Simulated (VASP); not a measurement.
# Sr3CdO4 (P1) in VASP: further runs

Runs on Sr3CdO4. Level: PBEsol. Tasks: single point.

Everything below comes from runs of VASP 6.6.1. Logs are shortened: lines on timing, memory, paths and dates and some standing lists are left out, and cuts for length are marked.

**1. The cell of the first run**

The typed cell holds 16 atoms: a = 7.183 Å, b = 7.183 Å, c = 7.183 Å, α = 60.00°, β = 60.00°, γ = 60.00°.

**2. Single point, PBEsol**

The input, INCAR:

```
  PREC = Accurate
  ENCUT = 520
  EDIFF = 1E-6
  ISMEAR = -1
  SIGMA = 0.0388
  LREAL = Auto
  LASPH = T
  NELM = 120
  ALGO = Normal
  ISIF = 2
  LWAVE = F
  LCHARG = F
  GGA = PS
  NBANDS = 80
  GGA_COMPAT = F
  ISYM = -1
```

The input, KPOINTS:

```
explicit points
4
Reciprocal
  0.25000000   0.25000000   0.25000000 2
  0.25000000   0.25000000   0.75000000 2
  0.25000000   0.75000000   0.25000000 2
  0.25000000   0.75000000   0.75000000 2
```

The input, POSCAR:

```
Sr3CdO4
1.0
   -5.0791974979      5.0791974979      0.0000000000
    0.0000000000      5.0791974979     -5.0791974979
   -5.0791974979      0.0000000000     -5.0791974979
Sr Cd O
6 2 8
Direct
    0.4971929131      0.5003410482     -0.0112188983
   -0.0000400654     -0.0105625938      0.5159654652
    0.5056415902     -0.0009980907     -0.0123185799
    0.0094276704      0.4966603486      0.4850000420
   -0.0018974454      0.5093356777     -0.0062739242
    0.5022065988     -0.0161174083      0.5128179208
    0.5162159969      0.4957440621      0.4960305247
   -0.0244385063      0.0172783201      0.0173509693
    0.7451874044      0.7649316652      0.7385586013
    0.2529715571      0.2494495441      0.2449065035
    0.2448538377      0.7694920313      0.2336617154
    0.7811258573      0.2188992455      0.7629743678
    0.7232004665      0.7487255618      0.2721914241
    0.2436027543      0.2698570986      0.7409884143
    0.7442965157      0.2531317202      0.2570878570
    0.2539057598      0.7508901754      0.7433868247
```

Potentials or basis: VASP PAW PBE potentials, release 64 (Sr_sv, Cd, O).

Command:

```
cat potpaw_PBE.64/Sr_sv/POTCAR potpaw_PBE.64/Cd/POTCAR potpaw_PBE.64/O/POTCAR > POTCAR
mpirun -np 1 vasp_std > vasp.out
```

OUTCAR:

```text
PREC = Accurate
   ENCUT = 520
   EDIFF = 1E-6
   ISMEAR = -1
   LREAL = Auto
   LASPH = T
   NELM = 120
   ISIF = 2
   GGA = PS
   ISYM = -1

 ion  position               nearest neighbor table
   1  0.497  0.500  0.989-  16 2.48  10 2.52  12 2.59   9 2.60  11 2.61  15 2.62   6 3.45   8 3.46
                             7 3.49   4 3.53   5 3.54   3 3.58   3 3.61   5 3.65   4 3.65   7 3.70
   2  1.000  0.989  0.516-  12 2.42   9 2.44  16 2.45  11 2.56  10 2.61  15 2.61   5 3.44   3 3.47
                             7 3.56   4 3.57   8 3.57   6 3.58   6 3.61   8 3.62   4 3.62   7 3.63
   3  0.506  0.999  0.988-   9 2.45  11 2.49  12 2.53  13 2.56  10 2.58  14 2.59   2 3.47   6 3.48
                             5 3.53   7 3.55   8 3.56   1 3.58   1 3.61   7 3.63   8 3.64   5 3.66
   4  0.009  0.497  0.485-  10 2.48  14 2.49  13 2.55  12 2.58  11 2.59   9 2.65   7 3.51   5 3.53
                             1 3.53   8 3.56   2 3.57   6 3.58   6 3.62   2 3.62   8 3.64   1 3.65
   5  0.998  0.509  0.994-  14 2.50  16 2.53  10 2.57   9 2.58  15 2.59  13 2.64   2 3.44   4 3.53
                             3 3.53   8 3.53   1 3.54   7 3.54   1 3.65   7 3.65   3 3.66   8 3.66
   6  0.502  0.984  0.513-   9 2.38  13 2.42  16 2.45  15 2.60  14 2.62  10 2.63   1 3.45   3 3.48
                             8 3.49   7 3.52   4 3.58   2 3.58   2 3.61   4 3.62   7 3.67   3 3.71
   7  0.516  0.496  0.496-  13 2.34  15 2.45  14 2.54  16 2.55  12 2.70  11 2.71   1 3.49   4 3.51
                             6 3.52   5 3.54   3 3.55   2 3.56   2 3.63   3 3.63   5 3.65   6 3.67
   8  0.976  0.017  0.017-  12 2.30  15 2.42  11 2.47  13 2.65  14 2.65  16 2.75   1 3.46   6 3.49
                             5 3.53   3 3.56   4 3.56   2 3.57   2 3.62   3 3.64   4 3.64   5 3.66
   9  0.745  0.765  0.739-   6 2.38   2 2.44   3 2.45   5 2.58   1 2.60   4 2.65
  10  0.253  0.249  0.245-   4 2.48   1 2.52   5 2.57   3 2.58   2 2.61   6 2.63
  11  0.245  0.769  0.234-   8 2.47   3 2.49   2 2.56   4 2.59   1 2.61   7 2.71
  12  0.781  0.219  0.763-   8 2.30   2 2.42   3 2.53   4 2.58   1 2.59   7 2.70
  13  0.723  0.749  0.272-   7 2.34   6 2.42   4 2.55   3 2.56   5 2.64   8 2.65
  14  0.244  0.270  0.741-   4 2.49   5 2.50   7 2.54   3 2.59   6 2.62   8 2.65
  15  0.744  0.253  0.257-   8 2.42   7 2.45   5 2.59   6 2.60   2 2.61   1 2.62
  16  0.254  0.751  0.743-   6 2.45   2 2.45   1 2.48   5 2.53   7 2.55   8 2.75

IMPORTANT INFORMATION: All symmetrisations will be switched off!
NOSYMM: (Re-)initialisation of all symmetry stuff for point group C_1.

----------------------------------------------------------------------------------------

                                     Primitive cell

  volume of cell :     262.0688

  direct lattice vectors                    reciprocal lattice vectors
    -5.079197498  5.079197498  0.000000000    -0.098440748  0.098440748  0.098440748
     0.000000000  5.079197498 -5.079197498     0.098440748  0.098440748 -0.098440748
    -5.079197498  0.000000000 -5.079197498    -0.098440748 -0.098440748 -0.098440748

  length of vectors
     7.183069988  7.183069988  7.183069988     0.170504377  0.170504377  0.170504377

  position of ions in fractional coordinates (direct lattice)
     0.497192913  0.500341048  0.988781102
     0.999959935  0.989437406  0.515965465
     0.505641590  0.999001909  0.987681420
     0.009427670  0.496660349  0.485000042
     0.998102555  0.509335678  0.993726076
     0.502206599  0.983882592  0.512817921
[... 8 lines left out ...]
     0.744296516  0.253131720  0.257087857
     0.253905760  0.750890175  0.743386825

  ion indices of the primitive-cell ions
   primitive index   ion index
                 1           1
                 2           2
                 3           3
                 4           4
                 5           5
                 6           6
[... 8 lines left out ...]
                15          15
                16          16

----------------------------------------------------------------------------------------

 KPOINTS: explicit points

Read explicit list of k-points.

 Found      4 k-points:

 Following reciprocal coordinates:
            Coordinates               Weight
  0.250000  0.250000  0.250000      0.250000
  0.250000  0.250000  0.750000      0.250000
  0.250000  0.750000  0.250000      0.250000
  0.250000  0.750000  0.750000      0.250000
   k-points           NKPTS =      4   k-points in BZ     NKDIM =      4   number of bands    NBANDS=     80
   number of dos      NEDOS =    301   number of ions     NIONS =     16
   total plane-waves  NPLWV = 157464
   dimension x,y,z NGX =    54 NGY =   54 NGZ =   54
   dimension x,y,z NGXF=   108 NGYF=  108 NGZF=  108
   ions per type =               6   2   8
   NGX,Y,Z   is equivalent  to a cutoff of  12.50, 12.50, 12.50 a.u.
   NGXF,Y,Z  is equivalent  to a cutoff of  25.00, 25.00, 25.00 a.u.
 SYSTEM =  unknown system
   PREC   = accura    normal or accurate (medium, high low for compatibility)
   ISTART =      0    job   : 0-new  1-cont  2-samecut
   ICHARG =      2    charge: 1-file 2-atom 10-const
   ISPIN  =      1    spin polarized calculation?
   LNONCOLLINEAR =      F non collinear calculations
   LSORBIT =      F    spin-orbit coupling
   LASPH  =      T    aspherical Exc in radial PAW
   ENCUT  =  520.0 eV  38.22 Ry    6.18 a.u.  13.36 13.36 13.36*2*pi/ulx,y,z
   NELM   =    120;   NELMIN=  2; NELMDL= -5     # of ELM steps
   EDIFF  = 0.1E-05   stopping-criterion for ELM
   LREAL  =      T    real-space projection
   EDIFFG = 0.1E-04   stopping-criterion for IOM
   NSW    =      0    number of steps for IOM
   IBRION =     -1    ionic relax: 0-MD 1-quasi-New 2-CG
   NFREE  =      0    steps in history (QN), initial steepest desc. (CG)
   ISIF   =      2    stress and relaxation
   ISYM   =     -1    0-nonsym 1-usesym 2-fastsym
   POTIM  = 0.5000    time-step for ionic-motion
   TEBEG  =    0.0;   TEEND  =   0.0 temperature during run
   PSTRESS=    0.0 pullay stress
   NELECT =     132.0000    total number of electrons
   NUPDOWN=      -1.0000    fix difference up-down
   EMIN   =  10.00;   EMAX   =-10.00  energy-range for DOS
   EFERMI =   0.00;   METHOD = LEGACY
   ISMEAR =    -1;   SIGMA  =   0.04  broadening in eV -4-tet -1-fermi 0-gaus
   EFERMI_NEDOS =   21; number of points for ismear=-14 and -15
   IALGO  =     38    algorithm
   IMIX   =      4    mixing-type and parameters
     AMIX     =   0.40;   BMIX     =  1.00
     AMIX_MAG =   1.60;   BMIX_MAG =  1.00
  volume/ion in A,a.u.               =      16.38       110.53
  Fermi-wavevector in a.u.,A,eV,Ry     =   1.302550  2.461462 23.084138  1.696636
  Thomas-Fermi vector in A             =   2.433611
   LORBIT       =      0    0 simple, 1 ext, 2 COOP (PROOUT), +10 PAW based schemes
   GGA     = PS    functional components
   LHFCALC =     F    Hartree Fock is set to
   AEXX    =    0.0000 exact exchange contribution
   IVDW    =     0    specifies the selected vdW correction
   LEPSILON=     F    determine dielectric tensor
   LRPA    =     F    only Hartree local field effects (RPA)
 non-spin polarized calculation
  energy-cutoff  :      520.00
  volume of cell :      262.07
 maximum number of plane-waves:      7075
 NGX is ok and might be reduce to    54
   NGX = 27   NGY = 27   NGZ = 27

 number of electron     131.9999991 magnetization

 Free energy of the ion-electron system (eV)
  ---------------------------------------------------
  ext. energy  EPLUGINS =         0.00000000
  ---------------------------------------------------
  free energy    TOTEN  =       -92.07936627 eV

  energy without entropy =      -92.07936627  energy(sigma->0) =      -92.07936627

 E-fermi :   2.0814     XC(G=0): -10.5099

 val. band max:        1.1777972835   @ k =   0.2500   0.7500   0.7500
 cond. band min:       2.9316778985   @ k =   0.2500   0.2500   0.2500
 fundamental gap:      1.7538806150
 Fermi energy:         2.0814068882

 k-point     1 :       0.2500    0.2500    0.2500
  band No.  band energies     occupation
      1     -30.8569      2.00000
      2     -30.8005      2.00000
      3     -30.7013      2.00000
      4     -30.5776      2.00000
      5     -30.4135      2.00000
      6     -30.3668      2.00000
[... 70 lines left out ...]
     77       8.3071      0.00000
     78       8.3666      0.00000

 k-point     2 :       0.2500    0.2500    0.7500
  band No.  band energies     occupation
      1     -30.8473      2.00000
      2     -30.8016      2.00000
      3     -30.7068      2.00000
      4     -30.5741      2.00000
      5     -30.4208      2.00000
      6     -30.3668      2.00000
[... 70 lines left out ...]
     77       7.6350      0.00000
     78       7.8595      0.00000

 k-point     3 :       0.2500    0.7500    0.2500
  band No.  band energies     occupation
      1     -30.8513      2.00000
      2     -30.7988      2.00000
      3     -30.7004      2.00000
      4     -30.5820      2.00000
      5     -30.4157      2.00000
      6     -30.3691      2.00000
[... 70 lines left out ...]
     77       7.6704      0.00000
     78       7.7917      0.00000

 k-point     4 :       0.2500    0.7500    0.7500
  band No.  band energies     occupation
      1     -30.8467      2.00000
      2     -30.8035      2.00000
      3     -30.7038      2.00000
      4     -30.5766      2.00000
      5     -30.4206      2.00000
      6     -30.3662      2.00000
[... 70 lines left out ...]
     77       7.6199      0.00000
     78       7.8091      0.00000
 [bands above 78 left out]

------------------------ aborting loop because EDIFF is reached ----------------------------------------

  FORCE on cell =-STRESS in cart. coord.  units (eV):
  Direction    XX          YY          ZZ          XY          YZ          ZX
  --------------------------------------------------------------------------------------
  -------------------------------------------------------------------------------------
  Total       -2.7922581     -3.1016668     -2.6237950      0.0262203      0.1230989      0.0284214
  in kB      -17.0706812    -18.9622742    -16.0407691      0.1602997      0.7525743      0.1737564
  external PRESSURE =     -17.3579082 kB  Pullay stress =       0.0000000 kB

 VOLUME and BASIS-vectors are now :
 -----------------------------------------------------------------------------
  energy-cutoff  :      520.00
  volume of cell :      262.07
      direct lattice vectors                 reciprocal lattice vectors
    -5.079197498  5.079197498  0.000000000    -0.098440748  0.098440748  0.098440748
     0.000000000  5.079197498 -5.079197498     0.098440748  0.098440748 -0.098440748
    -5.079197498  0.000000000 -5.079197498    -0.098440748 -0.098440748 -0.098440748

 POSITION                                       TOTAL-FORCE (eV/Angst)
 -----------------------------------------------------------------------------------
     -7.54756      5.06667     -7.56355        -0.500734     -0.067249     -0.302080
     -7.69968     10.10454     -7.64624         0.456897      0.783472      0.719931
     -7.58488      7.64238    -10.09076         0.068857     -0.449870     -0.841583
     -2.51130      2.57052     -4.98605        -0.347953      0.152231     -0.256832
    -10.11689      7.65658     -7.63435        -0.249497     -0.337863      0.232220
     -5.15551      7.54814     -7.60204         1.012181      0.444880     -0.452139
[... 8 lines left out ...]
     -5.08623      5.06614     -2.59151         0.103948      0.140629     -0.061022
     -5.06545      5.10356     -7.58973        -0.349834     -0.401016      0.250063
 -----------------------------------------------------------------------------------
    total drift:                               -0.006135      0.003663      0.004320

  FREE ENERGIE OF THE ION-ELECTRON SYSTEM (eV)
  ---------------------------------------------------
  free  energy   TOTEN  =       -92.0793662693 eV

  energy  without entropy=      -92.0793662691  energy(sigma->0) =      -92.07936627
```

Wall time 6.2 min (1 thread of Intel Xeon Platinum 8259CL at 2.50GHz (Skylake/Cascade Lake), shared host); peak memory 0.42 GiB.

What came out:

```
Free energy            : -92.0794 eV
Pressure               : -1.7 GPa
Largest force          : 1.195 eV/Å
Band gap on the k mesh : 1.75 eV (least direct gap 1.81 eV)
```

Forces on the atoms (eV/Å):
```
Sr  -0.501 -0.067 -0.302
Sr   0.457  0.783  0.720
Sr   0.069 -0.450 -0.842
Sr  -0.348  0.152 -0.257
Sr  -0.249 -0.338  0.232
Sr   1.012  0.445 -0.452
Cd   0.524 -0.311 -0.010
Cd  -0.415  0.343  0.137
O   -0.646 -0.428  0.265
O    0.238  0.163 -0.085
O    0.400 -0.401  0.277
O    0.132  0.092 -0.665
O   -0.126 -0.034  0.723
O   -0.300  0.310  0.068
O    0.104  0.141 -0.061
O   -0.350 -0.401  0.250
```

Stress tensor (GPa, compression positive):
```
-1.71  0.02  0.02
 0.02 -1.90  0.08
 0.02  0.08 -1.60
```

Levels at points of the mesh, in eV from the valence-band top:
```tsv
k point	band 63	band 64	band 65	band 66	band 67	band 68	band 69	band 70
(0.25, 0.25, 0.25)	-0.15	-0.10	-0.06	-0.05	1.75	4.42	4.55	4.61
```

Caveat: the atoms stand as in a frame of molecular dynamics; the PAW data sets were made with another functional, which shifts forces and pressure a little; a shifted mesh leaves out Γ, where band edges can lie. A k mesh can miss the band edges.

**3. Single point, PBEsol**

The input, INCAR:

```
PREC = Accurate ; ENCUT = 520
EDIFF = 1E-6 ; ISMEAR = -1
SIGMA = 0.0388 ; LREAL = Auto
LASPH = True ; NELM = 120
ALGO = Normal ; ISIF = 2
LWAVE = False ; LCHARG = True
GGA = PS ; LELF = True
LVHAR = True ; NBANDS = 80
GGA_COMPAT = False ; ISYM = -1
```

KPOINTS is that of step 2.

The input, POSCAR:

```
Sr3CdO4
1.0
   -5.0791974979      5.0791974979      0.0000000000
    0.0000000000      5.0791974979     -5.0791974979
   -5.0791974979      0.0000000000     -5.0791974979
Sr Cd O
6 2 8
Direct
    0.4977006704      0.4975386370     -0.0092998943
    0.0088620299     -0.0129179856      0.5088439662
    0.4977741072      0.0018961657     -0.0081459719
    0.0157200030      0.4962512289      0.4796832572
   -0.0029101054      0.5086205057     -0.0051506168
    0.4957562688     -0.0105404446      0.5116300363
    0.5193360764      0.4956549733      0.4920673986
   -0.0318769845      0.0254454567      0.0254454567
    0.7595502048      0.7475573654      0.7425652382
    0.2477045834      0.2469461958      0.2474409590
    0.2130980338      0.7752415616      0.2225753183
    0.7683486420      0.2319507167      0.7865190321
    0.7299275135      0.7206853054      0.2659861131
    0.2988620743      0.2511941110      0.7255166789
    0.7391553492      0.2426495525      0.2813676768
    0.2608049796      0.7404049560      0.7278681330
```

Potentials or basis: VASP PAW PBE potentials, release 64 (Sr_sv, Cd, O).

Command:

```
cat potpaw_PBE.64/Sr_sv/POTCAR potpaw_PBE.64/Cd/POTCAR potpaw_PBE.64/O/POTCAR > POTCAR
mpirun -np 1 vasp_std > vasp.out
```

It took 5.8 min on 1 thread of Intel Xeon Platinum 8259CL at 2.50GHz (Skylake/Cascade Lake), shared host; peak memory 0.41 GiB.

It converged, with:

| Item | Value |
| --- | --- |
| Free energy | -92.2194 eV |
| Pressure | -0.8 GPa |
| Largest force | 0.981 eV/Å |
| Band gap on the k mesh | 1.93 eV (least direct gap 2.02 eV) |

Forces on the atoms (eV/Å):
```
Sr  -0.124  0.159 -0.462
Sr   0.545  0.099 -0.030
Sr  -0.379 -0.215 -0.151
Sr  -0.317 -0.299 -0.638
Sr  -0.153 -0.151  0.441
Sr   0.119  0.287  0.231
Cd   0.043 -0.678 -0.129
Cd  -0.285  0.057  0.248
O   -0.068 -0.394 -0.001
O   -0.044  0.184  0.079
O    0.353  0.328  0.045
O   -0.325  0.057  0.491
O   -0.108  0.287 -0.161
O    0.787  0.063 -0.581
O    0.531  0.451  0.389
O   -0.577 -0.235  0.231
```

Stress tensor (GPa, compression positive):
```
-0.98  0.19 -0.19
 0.19 -0.80  0.09
-0.19  0.09 -0.62
```

Levels at points of the mesh, in eV from the valence-band top:
```tsv
k point	band 64	band 65	band 66	band 67	band 68	band 69
(0.25, 0.25, 0.25)	-0.31	-0.27	-0.09	1.93	4.24	4.34
```

Caveat: the atoms stand as in a frame of molecular dynamics; the PAW data sets were made with another functional, which shifts forces and pressure a little; a shifted mesh leaves out Γ, where band edges can lie.
